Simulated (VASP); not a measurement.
# RbSrCO3F: molecular dynamics

How do the atoms of RbSrCO3F move at these temperatures? The start is a cell from a database of measured crystal structures.

Method: LDA; plane waves and PAW (Sr_sv, Rb_pv, F, O, C), in VASP 6.6.1.

This is a report of a sequence of runs, with most program output left out.

## Step 1: Starting point

Symmetry: P-6m2, No. 187, hexagonal system. Conventional cell: a = 5.300 Å, b = 5.300 Å, c = 4.790 Å, α = 90.00°, β = 90.00°, γ = 120.00°. Nearest to Sr lie 2 F at 2.40 Å and 6 O at 2.66 Å. Nearest to Rb lie 6 O at 2.97 Å and 3 F at 3.06 Å. Nearest to F lie 2 Sr at 2.40 Å and 3 Rb at 3.06 Å. Nearest to O lie 1 C at 1.30 Å and 2 Sr at 2.66 Å and 2 Rb at 2.97 Å. C has 3 O at 1.30 Å nearest. Farther neighbours and most contacts between anions are not listed.

## Step 2: Relax the host

First cell and atoms are relaxed at a raised cutoff, so that later runs start from this functional's own cell.

INCAR reads:

```
SYSTEM = RbSrCO3F
PREC = Accurate
ENCUT = 520
EDIFF = 1E-06
NELM = 120
ISMEAR = 0
SIGMA = 0.1
LREAL = .FALSE.
ALGO = Normal
GGA = CA
NBANDS = 30
LORBIT = 11
LWAVE = .FALSE.
LCHARG = .FALSE.
KPAR = 4
IBRION = 2
NSW = 40
ISIF = 3
EDIFFG = -0.02
POTIM = 0.4
```

POSCAR reads:

```
RbSrCO3F
1.0
    5.3000000000      0.0000000000      0.0000000000
   -2.6500000000      4.5899346401      0.0000000000
    0.0000000000      0.0000000000      4.7900000000
Sr Rb F O C
1 1 1 3 1
Direct
    0.3333333333      0.6666666667      0.5000000000
    0.0000000000      0.0000000000      0.0000000000
    0.3333333333      0.6666666667      0.0000000000
    0.3843333334      0.1921666667      0.5000000000
    0.8078333333      0.1921666667      0.5000000000
    0.8078333333      0.6156666666      0.5000000000
    0.6666666667      0.3333333333      0.5000000000
```

KPOINTS reads:

```
Automatic mesh
0
Gamma
4 4 4
0 0 0
```

Potentials, in the order of the species: Sr_sv, Rb_pv, F, O and C (LDA family, release 64).

Run with:

```console
$ mpirun -np 4 vasp_std
```

The job ended after 91 s (4 MPI ranks of AMD EPYC 7R43, shared host; peak memory 0.81 GiB).

The gap is read on the k-mesh alone, so it is an upper bound where the band edges lie off the mesh. The run keeps the 12 symmetry operations of its start, so it cannot find a distortion of lower symmetry.

The steps of the relaxation:

```
step  energy less that of the first step (eV)  largest force (eV/Å)  pressure (GPa)  volume (Å³)
   1                                   0.0000                0.2385           -3.39       116.52
   2                                  -0.0096                1.6034            1.53       111.84
   3                                  -0.0304                0.7371           -0.79       113.92
   4                                  -0.0663                0.2048           -0.14       110.65
   5                                  -0.0682                0.0508            0.09       109.71
   6                                  -0.0685                0.0318           -0.13       109.88
   7                                  -0.0685                0.0407           -0.16       109.90
   8                                  -0.0687                0.0206           -0.14       109.92
   9                                  -0.0689                0.0159           -0.11       109.96
```

```
conventional cell, symmetrised  before  after  change
                         a (Å)   5.300  5.198  -1.9 %
                         b (Å)   5.300  5.198  -1.9 %
                         c (Å)   4.790  4.700  -1.9 %
              volume (Å³/atom)   16.65  15.71  -5.6 %
```

The atoms that moved most (Å, as changes of fractional coordinates times the final cell):

```
atom      dx      dy     dz  length
  O5   0.016  -0.009  0.000   0.018
  O4  -0.016  -0.009  0.000   0.018
  O6   0.000   0.018  0.000   0.018
```

Final coordinates:

```
Sr Rb F O C
1.0
     5.19792    0.00000    0.00000
    -2.59896    4.50153    0.00000
     0.00000    0.00000    4.69950
Sr Rb F O C
1 1 1 3 1
Direct
  0.33333 0.66667 0.50000
  0.00000 0.00000 0.00000
  0.33333 0.66667 0.00000
  0.38027 0.19013 0.50000
  0.80987 0.19013 0.50000
  0.80987 0.61973 0.50000
  0.66667 0.33333 0.50000
```

A gap read on the k-mesh alone can miss the band edges.

Numbers from this step:

| Quantity | Value |
| --- | --- |
| electronic cycles | 68 |
| electrons | 46 |
| free energy (TOTEN) | -49.79 eV |
| Fermi energy | -0.2968 eV |
| labelled metallic, from the levels on this mesh | no |
| gap on the k-mesh | 4.039 eV |
| least direct gap on the k-mesh | 4.042 eV |

The run ended after 9 ionic steps, 0.069 eV below its first step, once forces and stress met EDIFFG = -0.02.

## Step 3: Relax the host again, on a new basis

The volume changed by more than 5 %, so the plane waves of the start no longer fit; a second relaxation removes that error.

Changes to INCAR since step 2:

```diff
@@ -16,3 +16,3 @@
 IBRION = 2
-NSW = 40
+NSW = 30
 ISIF = 3
```

POSCAR reads:

```
RbSrCO3F
1.0
    5.1979230171      0.0000000000      0.0000000000
   -2.5989615085      4.5015333797      0.0000000000
    0.0000000000      0.0000000000      4.6995014286
Sr Rb F O C
1 1 1 3 1
Direct
    0.3333333333      0.6666666667      0.5000000000
    0.0000000000      0.0000000000      0.0000000000
    0.3333333333      0.6666666667      0.0000000000
    0.3802669208      0.1901334604      0.5000000000
    0.8098665396      0.1901334604      0.5000000000
    0.8098665396      0.6197330792      0.5000000000
    0.6666666667      0.3333333333      0.5000000000
```

KPOINTS is that of step 2.

Run with:

```console
$ mpirun -np 4 vasp_std
```

Elapsed: 18 s, on 4 MPI ranks; peak memory 0.76 GiB.

Little changed from the start: no atom moved by 0.005 Å and no cell edge by 0.1 %.

This step gave:

```
electronic cycles              : 15
free energy (TOTEN)            : -49.78 eV
Fermi energy                   : -0.2964 eV
gap on the k-mesh              : 4.038 eV
least direct gap on the k-mesh : 4.041 eV
```

The start already met the threshold, so nothing moved.

## Step 4: Molecular dynamics

System of this step: RbSrCO3F. It takes space group P-6m2 (No. 187, hexagonal). The conventional cell has a = 5.198 Å, b = 5.198 Å, c = 4.700 Å, α = 90.00°, β = 90.00°, γ = 120.00°. Nearest to Sr lie 2 F at 2.35 Å and 6 O at 2.61 Å. Nearest to Rb lie 6 O at 2.91 Å and 3 F at 3.00 Å. F has 2 Sr at 2.35 Å and 3 Rb at 3.00 Å nearest. O has 1 C at 1.29 Å and 2 Sr at 2.61 Å and 2 Rb at 2.91 Å nearest. Nearest to O lie 1 C at 1.29 Å and 2 Sr at 2.61 Å and 2 Rb at 2.91 Å. Nearest to C lie 3 O at 1.29 Å. Farther neighbours and most contacts between anions are not listed.

Few k-points, a looser threshold and, at fixed cell, a modest cutoff make many steps affordable, at some cost in the accuracy of forces and more in that of pressure. The electronic smearing is set to the highest ionic temperature of the stage, and to no less than 300 K.

INCAR reads:

```
SYSTEM = RbSrCO3F
PREC = Normal
ENCUT = 340
EDIFF = 1E-04
NELM = 120
ISMEAR = -1
SIGMA = 0.0603
LREAL = Auto
ALGO = VeryFast
GGA = CA
LWAVE = .FALSE.
LCHARG = .FALSE.
NCORE = 4
IBRION = 0
NSW = 350
POTIM = 1
TEBEG = 700
TEEND = 700
ISYM = 0
ISIF = 2
NELMIN = 4
MAXMIX = 40
NBLOCK = 1
RANDOM_SEED = 407437 0 0
NWRITE = 1
MDALGO = 2
SMASS = 1
```

POSCAR reads:

```
RbSrCO3F
1.0
   -7.7968845256      4.5015333797      4.6995014286
    7.7968845256     -4.5015333797      4.6995014286
    2.5989615086      4.5015333797     -4.6995014286
Sr Rb F O C
4 4 4 12 4
Direct
    0.5833333334      0.4166666667      0.5000000000
    0.0833333334      0.9166666667      0.5000000000
    0.0833333334      0.4166666667      0.0000000000
    0.5833333334      0.9166666666      0.0000000000
    0.0000000000      0.0000000000      0.0000000000
    0.5000000000      0.5000000000      0.0000000000
    0.5000000000      0.0000000000      0.5000000000
    0.0000000000      0.5000000000      0.5000000000
    0.3333333334      0.1666666667      0.5000000000
    0.8333333334      0.6666666667      0.5000000000
    0.8333333334      0.1666666667      0.0000000000
    0.3333333334      0.6666666667      0.0000000000
    0.3450667302      0.4401334604      0.2852001906
    0.8450667302      0.9401334604      0.2852001906
    0.8450667302      0.4401334604      0.7852001906
    0.3450667302      0.9401334604      0.7852001906
    0.3450667302      0.6549332698      0.5000000000
    0.8450667302      0.1549332698      0.5000000000
    0.8450667302      0.6549332698      0.0000000000
    0.3450667302      0.1549332698      0.0000000000
    0.5598665396      0.6549332698      0.7147998094
    0.0598665396      0.1549332698      0.7147998094
    0.0598665396      0.6549332698      0.2147998094
    0.5598665396      0.1549332698      0.2147998094
    0.4166666667      0.5833333334      0.5000000000
    0.9166666667      0.0833333334      0.5000000000
    0.9166666667      0.5833333334      0.0000000000
    0.4166666667      0.0833333334      0.0000000000
```

KPOINTS reads:

```
Automatic mesh
0
Gamma
1 1 1
0 0 0
```

Run with:

```console
$ mpirun -np 4 vasp_gam
```

The job ended after 14 min (4 MPI ranks; peak memory 0.57 GiB).

The trajectory, sampled:

```
time (fs)  T (K)  potential (meV/atom)  conserved (meV/atom)
      1.0    700                   0.0                  0.00
     24.0    455                  33.3                  0.03
     48.0    410                  50.8                 -0.04
     71.0    508                  62.4                 -0.08
     94.0    760                  76.2                 -0.24
    117.0    974                 110.0                 -0.49
    141.0   1118                 146.8                 -0.81
    164.0   1032                 189.8                 -0.82
    187.0   1167                 181.9                 -0.91
    210.0    966                 178.6                 -0.96
    234.0   1025                 113.4                 -1.13
    257.0    672                  90.6                 -1.19
    280.0    425                  80.2                 -1.27
    303.0    434                  55.6                 -1.34
    327.0    414                  43.5                 -1.42
    350.0    477                  32.8                 -1.47
```

Mean square displacement at the end: Sr 0.010 Å², Rb 0.022 Å², F 0.13 Å², O 0.044 Å², C 0.027 Å².

Positions (Å) and forces (eV/Å) at 350.0 fs:

```xyz
28
Lattice="-7.797 4.502 4.700 7.797 -4.502 4.700 2.599 4.502 -4.700" Properties=species:S:1:pos:R:3:forces:R:3 pbc="T T T"
Sr    0.071    3.051    2.328   -0.520   -0.645    0.368
Sr    7.831   -1.596    2.327   -0.039    0.424    0.592
Sr    2.641   -1.441    2.355   -0.482    0.025    0.688
Sr    2.683   -1.460    6.958   -0.434   -0.374    0.281
Rb    2.509    4.370    4.758    0.364    0.073   -0.038
Rb   -0.093    0.066    4.770    0.176   -0.481   -0.375
Rb   -2.590    4.652    0.004   -0.037   -0.246   -0.096
Rb   -2.604    4.370    4.672   -0.009   -0.146    0.061
F    -0.022    3.006    0.031   -0.019    0.069   -0.383
F    -0.041    2.630    4.740   -0.079    0.574   -0.353
F    -2.682    7.348    0.105    0.177    0.140   -1.056
F     2.464   -0.926    4.694    0.172   -0.196    0.092
O     1.488    0.863    2.398   -0.292    0.031   -0.027
O     1.544    0.809    7.349   -1.154   -0.210   -0.046
O    -1.177    5.376    2.472   -1.296   -1.899   -0.336
O     6.766    0.914    1.904   -0.633   -0.172    0.098
O     3.686    0.896    2.159    0.642    0.802    0.092
O    -4.045    5.299    2.477    0.733   -0.690    0.069
O     1.064    5.342    2.449    0.304   -0.349   -0.270
O     1.134    5.304   -2.431    0.301    1.064    0.111
O     2.489    2.857    2.349    1.387   -1.377    0.000
O     2.692    2.710   -2.418   -0.959    0.012    0.157
O     5.104   -1.749    2.567    0.999    0.103   -0.452
O    -2.556    2.806    2.200    0.825    1.200    0.243
C     2.581    1.537    2.313   -1.006    0.644   -0.214
C    -5.159    5.928    2.473    0.994    1.342   -0.167
C    -0.064    5.950    2.467    0.697    2.643    0.923
C    -2.515    1.546    2.116   -0.808   -2.375    0.030
```

Numbers from this step:

```yaml
electronic_cycles: 1517
electrons: 184
mean_temperature_over_the_second_half: 704.3 K
mean_potential_energy_over_the_second_half: -7.036 eV/atom
drift_of_conserved_energy: -3.134 meV/atom/ps
```

Second half of the stage. Table of pair distribution g(r) by r; read off at these points:

```
r (Å)    O-O   O-Sr   O-Rb  Sr-Sr  Sr-Rb  Rb-Rb
 0.04      0      0      0      0      0      0
 0.30      0      0      0      0      0      0
 0.64      0      0      0      0      0      0
 0.90      0      0      0      0      0      0
 1.24      0      0      0      0      0      0
 1.50      0      0      0      0      0      0
 1.84      0      0      0      0      0      0
 2.10  0.551      0      0      0      0      0
 2.27   6.66  0.471      0      0      0      0
 2.44      0   3.38  0.122      0      0      0
 2.70    0.4   4.80   3.30      0      0      0
 2.96   1.24  0.862   2.86      0      0      0
 3.30  0.491      0   0.58      0  0.469      0
 3.56  0.141      0  0.461      0   3.23      0
 3.90   0.16   0.16  0.575      0   6.28      0
 4.16  0.234   1.08   1.04      0   1.60      0
 4.41   1.64  0.886   2.42  0.449  0.412  0.898
 4.50   1.56  0.804   2.94  0.648  0.252   1.94
 4.76  0.981  0.945   1.69   2.51  0.032   2.83
 5.10   1.98   1.15  0.299   5.16      0   1.57
 5.19   2.10  0.958  0.235   4.34      0   2.82
 5.36   1.57   1.57  0.263   3.25      0   1.37
 5.70  0.803  0.628   1.02      0   0.18  0.808
 5.96  0.443  0.411   1.57      0  0.103  0.123
```

Beyond half the shortest lattice vector, 3.5 Å, g(r) counts periodic images.

From every step, with the plain mean of all displacements taken off; figures from the saved frames alone differ a little. Table of mean square displacement by time:

```
time (fs)  Sr (Å²)  Rb (Å²)   F (Å²)  O (Å²)   C (Å²)
       10  0.00187  0.00327  0.00697  0.0085  0.00283
       20  0.00603   0.0124   0.0199  0.0252  0.00383
       30   0.0103    0.027   0.0293  0.0436    0.016
       40   0.0135   0.0454   0.0427  0.0593   0.0119
       50   0.0157   0.0674   0.0704  0.0643   0.0159
       60   0.0166     0.09    0.106  0.0644   0.0104
       70   0.0159    0.114    0.140  0.0614   0.0149
       80   0.0144    0.138    0.169  0.0670   0.0176
       90   0.0138    0.162    0.192  0.0751   0.0310
      100   0.0155    0.186    0.213  0.0937   0.0292
      110   0.0206    0.207    0.246   0.122   0.0454
      120   0.0271    0.227    0.295   0.150   0.0575
      130   0.0329    0.240    0.353   0.188    0.105
      140   0.0365    0.252    0.400   0.248   0.0747
      150   0.0405    0.263    0.422   0.307   0.0641
      160   0.0463    0.273    0.411   0.342   0.0742
      170   0.0533    0.282    0.378   0.364   0.0886
      180   0.0619    0.288    0.329   0.368   0.0787
      190   0.0690    0.289    0.294   0.350   0.0532
      200   0.0739    0.287    0.292   0.317   0.0603
      210   0.0751    0.278    0.301   0.262   0.0835
      220   0.0737    0.264    0.291   0.211   0.0858
      230   0.0710    0.246    0.262   0.177   0.0789
      240   0.0689    0.228    0.239   0.145   0.0748
      250   0.0671    0.208    0.238   0.122   0.0904
      260   0.0638    0.185    0.255   0.110   0.0805
      270   0.0585    0.160    0.279   0.108   0.0645
      280   0.0512    0.133    0.295  0.0988   0.0642
      290   0.0435    0.107    0.294  0.0904    0.063
      300   0.0359   0.0820    0.278  0.0830    0.064
      310   0.0288   0.0605    0.256  0.0783   0.0472
      320   0.0225   0.0437    0.234  0.0714   0.0444
      330   0.0175   0.0318    0.207  0.0606   0.0425
      340   0.0136   0.0245    0.171  0.0519   0.0325
```

## Step 5: Outcome

```
stage 1 (nose, 700 to 700 K) : mean temperature over the second half 704 K
```

**Reading.** Over the second half of the last stage the temperature averages 704 K, against a target of 700 K at its end. The stage lasts 349 fs, and over its second half the mean square displacements average 0.052 Å² for Sr, 0.17 Å² for Rb, 0.26 Å² for F, 0.16 Å² for O and 0.064 Å² for C. In the last stage all atoms vibrate about fixed places. The run is short and the cell small, so averages carry sampling noise and a crystal can overheat past its melting point. The potential energy still drifts in the second half, so the averages are not those of equilibrium. Pair distances beyond half the cell's width count periodic images.

[Lines on the potential files, build, host, timing and source positions are cut from VASP's logs without a mark.]

[Logs are printed without paths, hosts, clocks, repeated set-up lines and the standing remarks that a program may print on its own settings, such as how far it seeks lower states.]

[Hosts, paths, dates, database ids (printed as entryN), source tags and the programs' standing remarks are cut or masked in the printed files.]

[Runs that stopped without an error message from VASP are left out.]
